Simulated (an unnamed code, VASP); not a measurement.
# NiS2 in two plane-wave programs

One calculation is typed for both programs; each brings its own data sets. How far apart do they land? Of the first pair: The structure shown is the start of the unnamed-code relaxation below; VASP solves that cell, so the two are compared at the walk's first step.

Calculated with the unnamed code; plane waves, with VASP 6.6.1 beside it; revPBE.

**1. Starting point**

The cell holds 3 atoms: 1 Ni and 2 S. Cell: a = 3.586 Å, b = 3.586 Å, c = 29.128 Å, α = 90.0°, β = 90.0°, γ = 60.0°. Vacuum lies along c. The height across the vacuum is the one that the program set for its solve, not the one typed.

**2. The unnamed code: relaxation, revPBE**

The unnamed code runs on its default PAW (the set named soft_2) files.

The two programs are compared at the cell with which this relaxation starts, whose forces are those of its first step.

Input file input.yaml:

```yaml
crystal:
  lattice:
    - [3.5864608694, 4.0e-10, 0.0]
    - [1.79391226, 3.1055724707, 0.0]
    - [0.0, 0.0, 18.09069125]
  atoms:
    - { symbol: Ni, position: [0.3381561, 0.3381561, 0.5], spin: 1.0 }
    - { symbol: S, position: [0.0, 0.0, 0.57362897] }
    - { symbol: S, position: [0.6763122, 0.6763122, 0.42637103] }
  periodic: [true, true, false]
magnetization:
  spin_polarized: true
kpoints:
  mp_grid: { grid: [7, 7, 1] }
scf:
  occupations: { method: fermi_dirac, width: 0.05 }
hamiltonian:
  xc: revpbe
output:
  forces: true
  stress: true
relax:
  f_tol: 0.02
  max_steps: 50
  cell: {}
```

Run with:

```
$ dft run input.yaml --threads 1 --pin off --max-ram 4096MiB --backend cpu --events-out ev --progress --plain --runs-dir out
```

Numbers of over 12 decimals in the logs are rounded to 6 here.

The program printed:

```text
Warning: crystal.periodic: the lattice vector that does not repeat stood 0.000° off the slab's normal, 18.091 Å along it as the deck builds it. The run solves the slab on a vector along the normal, 29.128 Å long, with every atom where it was (on the deck's vector they left 15.43 Å outside them, and the widest stretch free of ions among them is 1.33 Å). A fractional position that the run reports is one of the run's ce [...]
crystal.periodic: the lattice vector that does not repeat stood 0.000° off the slab's normal, 18.091 Å along it as the deck builds it. The run solves the slab on a vector along the normal, 29.128 Å long, with every atom where it was (on the deck's vector they left 15.43 Å outside them, and the widest stretch free of ions among them is 1.33 Å). A fractional position that the run reports is one of the run's cell, which [...]
Engine: dft, aarch64-unknown-linux-gnu
Pseudopotentials: kind: paw
Pseudopotential: Ni, paw, valence charge 18, recommended cutoff 420 eV (normal), Ni.paw
Pseudopotential: S, paw, valence charge 6, recommended cutoff 420 eV (normal), S.paw
Functional definition: revPBE
  parameter kappa = 1.245
  parameter beta = 0.066725
  exchange = pbe_x(kappa = kappa, mu = beta*pi^2/3)
  correlation = pbe_c(beta = beta)
Crystal: 3 atoms, lattice volume = 324.428 Å³
Basis set: ecut = 420 eV, 6223 PW (Γ), exchange–correlation on 48×48×400 points (8 copies of the dense FFT grid, shifted against one another)
Bands: 20, of which v1, the nominal top of the filled ones, is band 15 counted from 1 (14 counted from 0)
Symmetry: 4 space group operations
Space group: C2/m (ITA 12), of the structure as read, at distance tolerance 6.9e-5 Å
Magnetic group: BNS 12.58 (UNI 65), of the structure as read, at distance tolerance 6.9e-5 Å
k-points: 16 of 49
Non-local potential: Ni, projectors of the file, l = 0: 3, l = 1: 2, l = 2: 3, l = 3: 1
Non-local potential: S, projectors of the file, l = 0: 2, l = 1: 2, l = 2: 2
PAW form: soft (Blöchl's): semilocal exchange-correlation on the pseudo side does not see the compensation charge
PAW frozen core: Ni, regenerated for the run's functional, and the local potential with it (the file was generated under x = pbe(κ = 0.804, μ = 0.219515), c = pbe(β = 0.066725))
PAW frozen core: S, regenerated for the run's functional, and the local potential with it (the file was generated under x = pbe(κ = 0.804, μ = 0.219515), c = pbe(β = 0.066725))
PAW one-centre angular grid: Ni, 590 points (default); XC on 64 Gauss nodes
PAW one-centre angular grid: S, 110 points (default); XC on 64 Gauss nodes
Initial density: superposition of atomic densities (neutral atoms: chi_scale 0, normalization atom)
Starting moments: Σ|m| = 1 μB on 1 of 3 sites
Initial wavefunctions: pseudopotential atomic-orbital guess
[...]
Crystal: 3 atoms, lattice volume = 286.895 Å³
iter 1 solved again at ethr=6.69e-8 eV; its pass at ethr=3.10e-3 eV (dr2=2.01e-5 eV) is discarded
SCF iter   1: F=—  HF=-7653.110958 eV  |F-HF|=—  |Δ(HF+E_count)|=         —  Δρ=8.59e-5 (↑6.55e-5 ↓8.59e-5)  dr2=2.33e-5  dr2_m=1.16e-6  M=-0.000 μB ∫|m|=0.000 μB  β_m=0.65  ethr=6.69e-8  ⟨swp⟩=4.6  Hψ=4890  notcnv=0
preconditioner: auto → none  [insulator: Δε(μ)=0.739 eV  Ē_g=9.240 eV  σ=0.050 eV  W_gap=1.00  n_scr=16 (ndim 8)  ℏωp=10.3 eV  f_vac=0.790  D(μ)=0.00/eV (n_scr^D=0)  ε∞_Penn≈2.2]
SCF iter   2: F=—  HF=-7653.110960 eV  |F-HF|=—  |Δ(HF+E_count)|=   2.25e-6  Δρ=7.12e-5 (↑7.12e-5 ↓6.30e-5)  dr2=4.26e-5  dr2_m=1.62e-7  M=-0.000 μB ∫|m|=0.000 μB  β_m=0.36  ethr=6.69e-8  ⟨swp⟩=2.2  Hψ=1199  notcnv=0
SCF iter   3: F=—  HF=-7653.110959 eV  |F-HF|=—  |Δ(HF+E_count)|=   1.21e-6  Δρ=3.59e-5 (↑2.71e-5 ↓3.59e-5)  dr2=3.15e-6  dr2_m=2.28e-7  M=-0.000 μB ∫|m|=0.000 μB  β_m=0.41  ethr=6.69e-8  ⟨swp⟩=3.8  Hψ=1508  notcnv=0
SCF iter   4: F=—  HF=-7653.110961 eV  |F-HF|=—  |Δ(HF+E_count)|=   1.97e-6  Δρ=1.09e-5 (↑1.09e-5 ↓8.93e-6)  dr2=6.51e-7  dr2_m=1.57e-8  M=0.000 μB ∫|m|=0.000 μB  β_m=0.41  ethr=1.05e-8  ⟨swp⟩=2.6  Hψ=1157  notcnv=0
SCF iter   5: F=—  HF=-7653.110962 eV  |F-HF|=—  |Δ(HF+E_count)|=   9.39e-7  Δρ=5.72e-6 (↑5.72e-6 ↓4.59e-6)  dr2=2.51e-7  dr2_m=1.77e-9  M=0.000 μB ∫|m|=0.000 μB  β_m=0.62  ethr=2.17e-9  ⟨swp⟩=3.6  Hψ=1255  notcnv=0
SCF iter   6: F=—  HF=-7653.110963 eV  |F-HF|=—  |Δ(HF+E_count)|=   7.70e-7  Δρ=3.47e-6 (↑3.47e-6 ↓3.18e-6)  dr2=1.01e-7  dr2_m=6.73e-11  M=0.000 μB ∫|m|=0.000 μB  β_m=0.73  ethr=8.36e-10  ⟨swp⟩=2.6  Hψ=1190  notcnv=0
SCF iter   7: F=—  HF=-7653.110963 eV  |F-HF|=—  |Δ(HF+E_count)|=   1.86e-7  Δρ=1.01e-6 (↑1.01e-6 ↓9.97e-7)  dr2=9.40e-9  dr2_m=5.71e-12  M=-0.000 μB ∫|m|=0.000 μB  β_m=0.75  ethr=3.36e-10  ⟨swp⟩=3.7  Hψ=1478  notcnv=0
SCF iter   8: F=-7653.110963 eV  HF=-7653.110963 eV  |F-HF|=1.64e-9  |Δ(HF+E_count)|=   8.95e-9  Δρ=4.37e-7 (↑4.16e-7 ↓4.37e-7)  dr2=1.67e-9  dr2_m=9.75e-13  M=-0.000 μB ∫|m|=0.000 μB  ethr=3.13e-11  ⟨swp⟩=3.1  Hψ=2870  notcnv=0
the starting moments were not kept: the SCF closed with an absolute magnetisation of 1.5e-6 μB, where they sum to 1 μB in size (1 site). That is at most 0.1 of that sum. Measured as dr2_m measures the in/out step, that magnetisation stands 1.0e-12 eV from none, at or under the dr2_threshold of 5.2e-8 eV: it is no larger than a step whose dr2_m would equal this threshold.
SCF 5 converged in 8 iterations: F = -7653.110963 eV  dr2 = 1.67e-9
relax step   5: F+E_penalty+E_count = -7653.11096276 eV  Δ(F+E_penalty+E_count) = -1.031e-4 eV  max|allowed force component| = 9.936e-4 eV/Å  Δτ_max = 0.0036 Å  P = -0.003 N/m  Ω = 286.895 Å³  energy of the carried Pulay correction = +7.535e-4 eV  fix = [c, alpha, beta]  reactions: c +0.000 N/m; alpha -0.000, beta -0.000 N/m/rad  (8 SCF iters, dr2 threshold 5.16e-8 eV, accepted)
Initial wavefunctions: pseudopotential atomic-orbital guess (no wavefunctions were taken with the density)
iter 1 solved again at ethr=1.44e-6 eV; its pass at ethr=3.10e-3 eV (dr2=4.31e-4 eV) is discarded
[...]
preconditioner: auto → none  [insulator: Δε(μ)=0.741 eV  Ē_g=9.240 eV  σ=0.050 eV  W_gap=1.00  n_scr=16 (ndim 8)  ℏωp=10.3 eV  f_vac=0.790  D(μ)=0.00/eV (n_scr^D=0)  ε∞_Penn≈2.2]
SCF iter   2: F=—  HF=-7653.109790 eV  |F-HF|=—  |Δ(HF+E_count)|=   1.15e-4  Δρ=1.28e-4 (↑1.28e-4 ↓1.28e-4)  dr2=1.62e-4  dr2_m=3.85e-13  M=-0.000 μB ∫|m|=0.000 μB  β_m=0.34  ethr=3.17e-7  ⟨swp⟩=3.1  Hψ=1416  notcnv=0
SCF iter   3: F=—  HF=-7653.109791 eV  |F-HF|=—  |Δ(HF+E_count)|=   1.34e-6  Δρ=3.45e-5 (↑3.45e-5 ↓3.44e-5)  dr2=7.33e-6  dr2_m=5.51e-13  M=-0.000 μB ∫|m|=0.000 μB  β_m=0.38  ethr=3.17e-7  ⟨swp⟩=2.7  Hψ=1172  notcnv=0
SCF iter   4: F=—  HF=-7653.109796 eV  |F-HF|=—  |Δ(HF+E_count)|=   4.56e-6  Δρ=7.95e-6 (↑7.94e-6 ↓7.95e-6)  dr2=8.01e-7  dr2_m=3.16e-13  M=-0.000 μB ∫|m|=0.000 μB  β_m=0.50  ethr=2.44e-8  ⟨swp⟩=1.8  Hψ=837  notcnv=0
SCF iter   5: F=—  HF=-7653.109803 eV  |F-HF|=—  |Δ(HF+E_count)|=   7.08e-6  Δρ=9.88e-6 (↑9.85e-6 ↓9.88e-6)  dr2=1.34e-6  dr2_m=9.79e-13  M=-0.000 μB ∫|m|=0.000 μB  β_m=0.57  ethr=2.67e-9  ⟨swp⟩=2.9  Hψ=1416  notcnv=0
SCF iter   6: F=—  HF=-7653.109807 eV  |F-HF|=—  |Δ(HF+E_count)|=   4.32e-6  Δρ=7.09e-6 (↑7.09e-6 ↓7.05e-6)  dr2=5.06e-7  dr2_m=1.71e-12  M=0.000 μB ∫|m|=0.000 μB  β_m=0.70  ethr=2.67e-9  ⟨swp⟩=2.3  Hψ=1090  notcnv=0
SCF iter   7: F=—  HF=-7653.109809 eV  |F-HF|=—  |Δ(HF+E_count)|=   2.07e-6  Δρ=1.28e-6 (↑1.27e-6 ↓1.28e-6)  dr2=1.26e-8  dr2_m=5.22e-13  M=0.000 μB ∫|m|=0.000 μB  β_m=0.85  ethr=1.69e-9  ⟨swp⟩=3.5  Hψ=1489  notcnv=0
SCF iter   8: F=—  HF=-7653.109809 eV  |F-HF|=—  |Δ(HF+E_count)|=   4.96e-8  Δρ=4.02e-7 (↑4.00e-7 ↓4.02e-7)  dr2=1.30e-9  dr2_m=1.85e-14  M=-0.000 μB ∫|m|=0.000 μB  β_m=0.78  ethr=4.21e-11  ⟨swp⟩=3.2  Hψ=1496  notcnv=0
SCF iter   9: F=—  HF=-7653.109809 eV  |F-HF|=—  |Δ(HF+E_count)|=  1.35e-10  Δρ=8.74e-8 (↑8.74e-8 ↓8.40e-8)  dr2=8.18e-11  dr2_m=9.53e-15  M=-0.000 μB ∫|m|=0.000 μB  β_m=0.79  ethr=4.35e-12  ⟨swp⟩=3.9  Hψ=1528  notcnv=0
SCF iter  10: F=—  HF=-7653.109809 eV  |F-HF|=—  |Δ(HF+E_count)|=  2.71e-10  Δρ=3.00e-8 (↑3.00e-8 ↓2.87e-8)  dr2=9.02e-12  dr2_m=1.26e-15  M=-0.000 μB ∫|m|=0.000 μB  β_m=0.83  ethr=1.00e-12  ⟨swp⟩=2.3  Hψ=974  notcnv=0
SCF iter  11: F=-7653.109809 eV  HF=-7653.109809 eV  |F-HF|=1.46e-11  |Δ(HF+E_count)|=  3.00e-11  Δρ=3.48e-8 (↑3.41e-8 ↓3.48e-8)  dr2=1.18e-11  dr2_m=3.46e-16  M=0.000 μB ∫|m|=0.000 μB  ethr=1.00e-12  ⟨swp⟩=7.1  Hψ=3870  notcnv=0
the starting moments were not kept: the SCF closed with an absolute magnetisation of 1.5e-8 μB, where they sum to 1 μB in size (1 site). That is at most 0.1 of that sum. Measured as dr2_m measures the in/out step, that magnetisation stands 2.1e-16 eV from none, at or under the dr2_threshold of 1.9e-11 eV: it is no larger than a step whose dr2_m would equal this threshold.
SCF 6 converged in 11 iterations: F = -7653.109809 eV  dr2 = 1.18e-11
relax step   6: F+E_penalty+E_count = -7653.10980937 eV  Δ(F+E_penalty+E_count) = +1.153e-3 eV  max|allowed force component| = 9.940e-4 eV/Å  Δτ_max = 0.0000 Å  P = +0.005 N/m  Ω = 286.895 Å³  fix = [c, alpha, beta]  reactions: c +0.000 N/m; alpha -0.000, beta -0.000 N/m/rad  stress off target by 1.17e-2 N/m on what of the cell is left free  SCF on the basis re-selected at this cell (its energy is not comparable with the rows above)  (11 SCF iters)
basis re-selected at this cell: Δ(F+E_penalty+E_count) = +1.153e-3 eV, ΔP = +0.008 N/m vs the last step (what re-selecting the basis moved, of the pressure what is left beyond the Pulay correction that the steps carried, after the strain that the cell walked since its last selection, with what the two solves' SCF thresholds leave and, on support functions, any second-order correction that the steps lacked; it is no m [...]
SCF converged after 11 iterations
Magnetization: 0.0000 μB (15.0000 up, 15.0000 down)
Absolute magnetization: 0.0000 μB (∫|ρ↑−ρ↓|, with the PAW one-centre terms)
Spin contamination: 0.0000 ħ² per cell (⟨S²⟩ above its minimum at these occupations)
Per-site moments (μB) at R_I (Å): [(7.688540910745718e-9, 0.937624), (-2.386289669827339e-9, 0.937624), (-2.3862896443354596e-9, 0.937624)]
Free energy (F): -7653.109809 eV
Harris-Foulkes:  -7653.109809 eV  (|F-HF|=1.46e-11)
Internal energy: -7653.109716 eV  (E = F + TS)
E sigma→0 (E₀):  -7653.109762 eV
Entropy (-TS):   -0.000094 eV (-0.031 meV/atom)
Fermi energy:    -5.456143 eV
--- Per-component energies (eV) ---
  E_band       = -868.865112
  E_kinetic    = 492.003885
  E_local      = -56681.622688  (includes V_loc(G=0)·N_el)
  E_nonlocal   = 686.828958
  E_hartree    = 27721.408210
  E_xc         = -278.341953
  E_vxc        = -282.711370  (∫ρ·V_xc dr)
  E_paw        = -2834.115224  (= ΣΔE_a)
  E_vpaw       = -526.180415  (= ΣTr[D̂ρ^β])
  E_aug_tail   = 0.000520  (compensation charges beyond the density's cutoff)
  E_ewald      = 23240.815087
  E_core_change = -0.086511  (= ΣΔE_core)
  E_smearing   = -0.000094  (= −TS)
  E_closure    = 0.000000  (closes the sum)
  Σ components = -7653.109809   (vs F -7653.109809, Δ=0.00e0)
--- Forces (eV/Å), atoms counted from 1 ---
  atom   1  Ni     0.00000000    -0.00000000     0.00000000
  atom   2  S      0.00099397     0.00057372    -0.00054353
  atom   3  S     -0.00099397    -0.00057372     0.00054353
  max |Σ_I F_I| component: 0.00e0 eV/Å
--- 2D stress c σ (N/m, compression-positive) ---
        0.001498      -0.005875       0.000000
       -0.005875       0.008285      -0.000000
        0.000000      -0.000000       0.000000
  P = ½ c Tr σ = 0.0049 N/m
--- Relaxed structure (5 steps of the walk, 5 accepted, 1 SCFs on fresh bases) ---
  F+E_penalty+E_count = -7653.10980937 eV   max|allowed force component| = 9.940e-4 eV/Å   (the final SCF, on the basis selected at the relaxed cell)
  cell:  # Å, volume = 286.8948 Å³
    - [3.372548, -0.000135642, 0]
    - [1.686798, 2.920410, 0]
    - [0, 0, 29.127996]
  atoms:
    - { symbol: Ni, position: [0.338156, 0.3381561, 0.310538] }
    - { symbol: S, position: [0.0048114, 0.0048114, 0.350810] }
    - { symbol: S, position: [0.671501, 0.671501, 0.270266] }
```

The job ended after 85 s (1 thread of Arm Neoverse V2, shared host; peak memory 0.6 GiB).

The column dr2 measures how far the density is from self-consistency, as an energy; F and HF (Harris–Foulkes) agree once it is small.

(Part 1 of 2 ends here.)

[Lines on the potential files, build, host, timing and source positions are cut from VASP's logs without a mark.]

[Logs are printed without paths, hosts, clocks, repeated set-up lines and the standing remarks that a program may print on its own settings, such as how far it seeks lower states.]

[Hosts, paths, dates, database ids (printed as entryN), source tags and the programs' standing remarks are cut or masked in the printed files.]

[VASP runs that did not converge can be left out without a line of their own.]
